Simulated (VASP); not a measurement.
# Mo2C (Pbcn) in VASP: single point with PBE

Aim: the single point of Mo2C with PBE.

All numbers are computed with VASP 6.6.1; they aren't measurements. Logs are shortened: lines on timing, memory, paths and dates and some standing lists are left out, and cuts for length are marked.

### 1 The structure

The structure is orthorhombic, space group Pbcn (No. 60). Conventional cell: a = 4.756 Å, b = 6.053 Å, c = 5.219 Å, α = 90.00°, β = 90.00°, γ = 90.00°. Mo (site symmetry 1) is surrounded by 3 C at 2.10 to 2.13 Å. C (site symmetry 2) is surrounded by 6 Mo at 2.10 to 2.13 Å.

### 2 Single point, PBE

The input, INCAR:

```
SYSTEM = Mo2C
PREC = Accurate ; ENCUT = 520
EDIFF = 1E-6 ; ISMEAR = 0
SIGMA = 0.05 ; LREAL = .FALSE.
LASPH = .TRUE. ; NELM = 100
ALGO = Fast ; ISIF = 2
LWAVE = .FALSE. ; LCHARG = .TRUE.
GGA = PE ; LELF = .TRUE.
LVHAR = .TRUE. ; NBANDS = 76
```

The input, KPOINTS:

```
regular mesh
0
G
  4 4 4
  0 0 0
```

The input, POSCAR:

```
Mo2C
1.0
    4.7556090965      0.0000000000      0.0000000000
    0.0000000000      6.0526973989      0.0000000000
    0.0000000000      0.0000000000      5.2186712921
Mo C
8 4
Direct
    0.2475072080      0.1235189068      0.0797099182
    0.2524927920      0.3764810932      0.5797099182
    0.7475072080      0.3764810932      0.9202900818
    0.7524927920      0.1235189068      0.4202900818
    0.7524927920      0.8764810932      0.9202900818
    0.7475072080      0.6235189068      0.4202900818
    0.2524927920      0.6235189068      0.0797099182
    0.2475072080      0.8764810932      0.5797099182
    0.0000000000      0.3773865296      0.2500000000
    0.5000000000      0.1226134704      0.7500000000
    0.0000000000      0.6226134704      0.7500000000
    0.5000000000      0.8773865296      0.2500000000
```

Potentials or basis: VASP PAW PBE potentials, release 64 (Mo_sv, C).

Launch:

```bash
> cat potpaw_PBE.64/Mo_sv/POTCAR potpaw_PBE.64/C/POTCAR > POTCAR
> mpirun -np 1 vasp_std > vasp.out
```

OUTCAR:

```text
SYSTEM = Mo2C
   PREC = Accurate
   ENCUT = 520
   EDIFF = 1E-6
   ISMEAR = 0
   LREAL = .FALSE.
   LASPH = .TRUE.
   NELM = 100
   ISIF = 2
   GGA = PE

 ion  position               nearest neighbor table
   1  0.248  0.124  0.080-  10 2.10  12 2.11   9 2.13   5 2.91   3 2.95   3 2.95   5 2.95   4 2.95
                             4 2.99   8 3.01   8 3.01   2 3.03   2 3.03   7 3.03   7 3.03
   2  0.252  0.376  0.580-   9 2.10  11 2.11  10 2.13   6 2.91   4 2.95   4 2.95   6 2.95   3 2.95
                             3 2.99   7 3.01   7 3.01   1 3.03   1 3.03   8 3.03   8 3.03
   3  0.748  0.376  0.920-   9 2.10  11 2.11  10 2.13   7 2.91   1 2.95   1 2.95   7 2.95   2 2.95
                             2 2.99   6 3.01   6 3.01   4 3.03   4 3.03   5 3.03   5 3.03
   4  0.752  0.124  0.420-  10 2.10  12 2.11   9 2.13   8 2.91   2 2.95   2 2.95   8 2.95   1 2.95
                             1 2.99   5 3.01   5 3.01   3 3.03   3 3.03   6 3.03   6 3.03
   5  0.752  0.876  0.920-  12 2.10  10 2.11  11 2.13   1 2.91   7 2.95   7 2.95   1 2.95   8 2.95
                             8 2.99   4 3.01   4 3.01   6 3.03   6 3.03   3 3.03   3 3.03
   6  0.748  0.624  0.420-  11 2.10   9 2.11  12 2.13   2 2.91   8 2.95   8 2.95   2 2.95   7 2.95
                             7 2.99   3 3.01   3 3.01   5 3.03   5 3.03   4 3.03   4 3.03
   7  0.252  0.624  0.080-  11 2.10   9 2.11  12 2.13   3 2.91   5 2.95   5 2.95   3 2.95   6 2.95
                             6 2.99   2 3.01   2 3.01   8 3.03   8 3.03   1 3.03   1 3.03
   8  0.248  0.876  0.580-  12 2.10  10 2.11  11 2.13   4 2.91   6 2.95   6 2.95   4 2.95   5 2.95
                             5 2.99   1 3.01   1 3.01   7 3.03   7 3.03   2 3.03   2 3.03
   9  0.000  0.377  0.250-   2 2.10   3 2.10   6 2.11   7 2.11   1 2.13   4 2.13
  10  0.500  0.123  0.750-   1 2.10   4 2.10   5 2.11   8 2.11   3 2.13   2 2.13
  11  0.000  0.623  0.750-   6 2.10   7 2.10   2 2.11   3 2.11   5 2.13   8 2.13
  12  0.500  0.877  0.250-   5 2.10   8 2.10   1 2.11   4 2.11   7 2.13   6 2.13

  LATTYP: Found a simple orthorhombic cell.
 ALAT       =     4.7556090965
 B/A-ratio  =     1.0973717953
 C/A-ratio  =     1.2727491423

  Lattice vectors:

 A1 = (  -4.7556090965,   0.0000000000,   0.0000000000)
 A2 = (   0.0000000000,   0.0000000000,   5.2186712921)
 A3 = (   0.0000000000,   6.0526973989,   0.0000000000)

Analysis of symmetry for initial positions (statically):
=====================================================================
 Subroutine PRICEL returns:
 Original cell was already a primitive cell.

 Routine SETGRP: Setting up the symmetry group for a
 simple orthorhombic supercell.

 Subroutine GETGRP returns: Found  8 space group operations
 (whereof  2 operations were pure point group operations)
 out of a pool of  8 trial point group operations.

The static configuration has the point symmetry S_2 .
 The point group associated with its full space group is D_2h.

Analysis of symmetry for dynamics (positions and initial velocities):
=====================================================================
[... 155 lines left out ...]
   LORBIT       =      0    0 simple, 1 ext, 2 COOP (PROOUT), +10 PAW based schemes
   GGA     = PE    functional components
   LHFCALC =     F    Hartree Fock is set to
   AEXX    =    0.0000 exact exchange contribution
   IVDW    =     0    specifies the selected vdW correction
   LEPSILON=     F    determine dielectric tensor
   LRPA    =     F    only Hartree local field effects (RPA)
 non-spin polarized calculation
 RMM-DIIS sequential band-by-band and
 Gauss-broadening in eV      SIGMA  =   0.05
  energy-cutoff  :      520.00
  volume of cell :      150.22
 maximum number of plane-waves:      4092
 NGX is ok and might be reduce to    36
   NGX = 17   NGY = 23   NGZ = 19

 number of electron     128.0000012 magnetization

 Free energy of the ion-electron system (eV)
  ---------------------------------------------------
  ext. energy  EPLUGINS =         0.00000000
  ---------------------------------------------------
  free energy    TOTEN  =      -126.04704931 eV

  energy without entropy =     -126.03901940  energy(sigma->0) =     -126.04303435

 E-fermi :  12.0728     XC(G=0): -13.2700

 val. band max:       12.0688435180   @ k =   0.2500   0.5000   0.5000
 cond. band min:      12.1333648147   @ k =   0.2500   0.5000   0.2500
 fundamental gap:      0.0645212968
 Fermi energy:        12.0728457873

 k-point     1 :       0.0000    0.0000    0.0000
  band No.  band energies     occupation
      1     -49.4165      2.00000
      2     -49.2989      2.00000
      3     -49.2985      2.00000
      4     -49.2920      2.00000
      5     -49.2724      2.00000
      6     -49.2513      2.00000
[... 1885 lines left out ...]
     75      13.8704      0.00000
     76      13.8833      0.00000

 [... further k-points ...]

------------------------ aborting loop because EDIFF is reached ----------------------------------------

  FORCE on cell =-STRESS in cart. coord.  units (eV):
  Direction    XX          YY          ZZ          XY          YZ          ZX
  --------------------------------------------------------------------------------------
  -------------------------------------------------------------------------------------
  Total        0.4077210      0.4741829      0.4758909      0.0000000      0.0000000      0.0000000
  in kB        4.3486917      5.0575638      5.0757822      0.0000000      0.0000000      0.0000000
  external PRESSURE =       4.8273459 kB  Pullay stress =       0.0000000 kB

 VOLUME and BASIS-vectors are now :
 -----------------------------------------------------------------------------
  energy-cutoff  :      520.00
  volume of cell :      150.22
      direct lattice vectors                 reciprocal lattice vectors
     4.755609096  0.000000000  0.000000000     0.210278006  0.000000000  0.000000000
     0.000000000  6.052697399  0.000000000     0.000000000  0.165215595  0.000000000
     0.000000000  0.000000000  5.218671292     0.000000000  0.000000000  0.191619656

 POSITION                                       TOTAL-FORCE (eV/Angst)
 -----------------------------------------------------------------------------------
      1.17705      0.74762      0.41598        -0.006455      0.002206     -0.000254
      1.20076      2.27873      3.02532         0.006455     -0.002206     -0.000254
      3.55485      2.27873      4.80269        -0.006455     -0.002206      0.000254
      3.57856      0.74762      2.19336         0.006455      0.002206      0.000254
      3.57856      5.30507      4.80269         0.006455     -0.002206      0.000254
      3.55485      3.77397      2.19336        -0.006455      0.002206      0.000254
      1.20076      3.77397      0.41598         0.006455      0.002206     -0.000254
      1.17705      5.30507      3.02532        -0.006455     -0.002206     -0.000254
      0.00000      2.28421      1.30467        -0.000000      0.000237      0.000000
      2.37780      0.74214      3.91400        -0.000000     -0.000237      0.000000
      0.00000      3.76849      3.91400        -0.000000     -0.000237     -0.000000
      2.37780      5.31056      1.30467        -0.000000      0.000237      0.000000
 -----------------------------------------------------------------------------------
    total drift:                               -0.000000      0.000000     -0.000000

  FREE ENERGIE OF THE ION-ELECTRON SYSTEM (eV)
  ---------------------------------------------------
  free  energy   TOTEN  =      -126.0470493056 eV

  energy  without entropy=     -126.0390194005  energy(sigma->0) =     -126.04303435
```

OSZICAR:

```text
N       E                     dE             d eps       ncg     rms          rms(c)
DAV:   1     0.157297685703E+04    0.15730E+04   -0.78588E+04  4152   0.176E+03
DAV:   2    -0.547178432831E+02   -0.16277E+04   -0.15797E+04  4452   0.546E+02
DAV:   3    -0.141873968606E+03   -0.87156E+02   -0.84549E+02  5512   0.113E+02
DAV:   4    -0.144147436910E+03   -0.22735E+01   -0.22120E+01  4960   0.145E+01
DAV:   5    -0.144203940038E+03   -0.56503E-01   -0.56116E-01  5076   0.217E+00    0.700E+01
RMM:   6    -0.124898753018E+03    0.19305E+02   -0.99380E+01  4711   0.291E+01    0.178E+01
RMM:   7    -0.126312103098E+03   -0.14134E+01   -0.20156E+01  5541   0.105E+01    0.506E+00
RMM:   8    -0.126052209330E+03    0.25989E+00   -0.17043E+00  4733   0.429E+00    0.188E+00
RMM:   9    -0.126036322429E+03    0.15887E-01   -0.38075E-01  5055   0.182E+00    0.544E-01
RMM:  10    -0.126049886164E+03   -0.13564E-01   -0.13809E-01  5577   0.809E-01    0.585E-01
RMM:  11    -0.126046481130E+03    0.34050E-02   -0.21345E-02  4939   0.441E-01    0.131E-01
RMM:  12    -0.126047053876E+03   -0.57275E-03   -0.60041E-03  5557   0.205E-01    0.104E-01
RMM:  13    -0.126047037022E+03    0.16854E-04   -0.68632E-04  5215   0.744E-02    0.367E-02
RMM:  14    -0.126047041638E+03   -0.46160E-05   -0.32612E-04  5396   0.354E-02    0.475E-03
RMM:  15    -0.126047047401E+03   -0.57631E-05   -0.55215E-05  4709   0.170E-02    0.170E-03
RMM:  16    -0.126047049216E+03   -0.18152E-05   -0.23418E-05  4285   0.846E-03    0.601E-03
RMM:  17    -0.126047049306E+03   -0.89509E-07   -0.73666E-06  3756   0.633E-03
   1 F= -.12604705E+03 E0= -.12604303E+03  d E =-.802991E-02
```

It took 3.9 min on 1 thread of Intel Xeon Platinum 8488C (Sapphire Rapids), shared host; peak memory 0.37 GiB.

What came out:

| Item | Value |
| --- | --- |
| Free energy | -126.0470 eV |
| Pressure | 0.5 GPa |
| Largest force | 0.007 eV/Å |
| Band gap on the k mesh | none (metal or under the smearing width) |

Forces on the atoms (eV/Å):
```
Mo  -0.006  0.002  0.000
Mo   0.006 -0.002  0.000
Mo  -0.006 -0.002  0.000
Mo   0.006  0.002  0.000
Mo   0.006 -0.002  0.000
Mo  -0.006  0.002  0.000
Mo   0.006  0.002  0.000
Mo  -0.006 -0.002  0.000
C    0.000  0.000  0.000
C    0.000  0.000  0.000
C    0.000  0.000  0.000
C    0.000  0.000  0.000
```
